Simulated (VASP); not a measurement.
**LiCe3: relaxation of cell and atoms with r2SCAN**

The system is LiCe3.

```
Ce Li
1.0
     4.73787    0.00000    0.00000
     0.00000    4.73787    0.00000
     0.00000    0.00000    4.73787
Ce Li
3 1
Direct
  0.50000 0.00000 0.50000
  0.00000 0.50000 0.50000
  0.50000 0.50000 0.00000
  0.00000 0.00000 0.00000
```

The cell comes from a database or a generator and needn't be the stable form of this composition.

| Property | Result |
| --- | --- |
| Program | VASP 6.6.1 |
| Task | relaxation of cell and atoms |
| Functional | r2SCAN |
| Potentials or basis | VASP PAW PBE potentials, release 64 (Ce, Li_sv) |
| Cutoff | 600 eV |
| k mesh | 6 × 6 × 6 |
| Occupations | methfessel-paxton, width 0.1 eV |
| Spin | collinear spin, ferromagnetic start |
| Starting moments | [1.0, 1.0, 1.0, 0.0] μB |
| Further INCAR settings | ALGO = Normal; EDIFF = 1e-06; IBRION = 2; EDIFFG = -0.01; NSW = 40; ISIF = 3 |

```json
{
 "Relaxed volume": "28.67 Å³/atom",
 "Relaxed cell": "a = 4.858 Å, b = 4.858 Å, c = 4.858 Å, α = 90.00°, β = 90.00°, γ = 90.00°",
 "Space group after relaxing (to 0.05 Å)": "Pm-3m (No. 221)",
 "Energy gained by relaxing": "11.4 meV/atom",
 "Ionic steps": "3",
 "Pressure after relaxing": "0.0 GPa",
 "Band gap on the k mesh": "none (metal or under the smearing width)",
 "Net moment": "4.54 μB per cell",
 "Site moments": "Ce +1.17; Li -0.00 μB",
 "Valence electrons inside the program's atomic spheres": "Ce 9.81; Li 2.06"
}
```

The path:
| step | energy change (eV) | largest force (eV/Å) | pressure (GPa) | volume (Å³) |
| --- | --- | --- | --- | --- |
| 1 | 0.0000 | 0.0000 | 1.86 | 106.35 |
| 2 | -0.0383 | 0.0000 | 0.70 | 111.18 |
| 3 | -0.0457 | 0.0000 | 0.00 | 114.67 |

Final structure:
```
CELL_PARAMETERS angstrom
4.85830 0.00000 0.00000
0.00000 4.85830 0.00000
0.00000 0.00000 4.85830
ATOMIC_POSITIONS crystal
Ce 0.50000 0.00000 0.50000
Ce 0.00000 0.50000 0.50000
Ce 0.50000 0.50000 0.00000
Li 0.00000 0.00000 0.00000
```

Levels at points of the mesh, in eV from the Fermi level:
Spin up:
| k point | band 18 | band 19 | band 20 | band 21 | band 22 | band 23 | band 24 | band 25 |
| --- | --- | --- | --- | --- | --- | --- | --- | --- |
| (0.00, 0.00, 0.00) | -1.48 | -1.15 | -1.15 | -0.61 | 0.11 | 0.11 | 0.14 | 0.14 |
| (0.50, 0.00, 0.00) | -0.60 | -0.48 | -0.48 | -0.11 | 0.06 | 0.11 | 0.19 | 0.19 |
| (0.50, 0.50, 0.00) | -0.43 | -0.43 | -0.40 | -0.40 | -0.23 | -0.05 | 0.28 | 0.37 |
| (0.50, 0.50, 0.50) | -0.31 | -0.31 | -0.31 | 0.04 | 0.04 | 0.04 | 0.16 | 0.54 |
Spin down:
```
           k point  band 13  band 14  band 15  band 16  band 17  band 18  band 19  band 20  band 21  band 22
(0.00, 0.00, 0.00)   -17.01    -3.14    -2.86    -0.66    -0.66    -0.39    -0.39    -0.39     1.07     1.07
(0.50, 0.00, 0.00)   -17.17    -1.73    -1.27    -1.12    -0.02     0.29     0.29     0.86     1.04     1.12
(0.50, 0.50, 0.00)   -17.00    -0.64    -0.48    -0.17    -0.17     0.11     0.35     0.35     1.13     1.15
(0.50, 0.50, 0.50)   -16.99    -2.32    -0.50    -0.50    -0.50     0.68     1.02     1.02     1.02     1.20
```

It took 44 min on 1 thread of Intel(R) Xeon(R) Platinum 8375C CPU @ 2.90GHz (Ice Lake) (shared host), peak memory 0.39 GiB.

Caveat: the cutoff is under 1.25 times the usual one of these potentials, so pressure, stress and relaxed cells hold a basis-set (Pulay) error; the magnetic or orbital state may not be the lowest; the PAW data sets were made with another functional, which shifts forces and pressure a little; spin-orbit coupling is left out, which moves the levels of the heavy elements; without U or exact exchange the f levels are misplaced, which can close gaps and shift moments and volumes. The state reached can hang on the start; a lower one may exist.
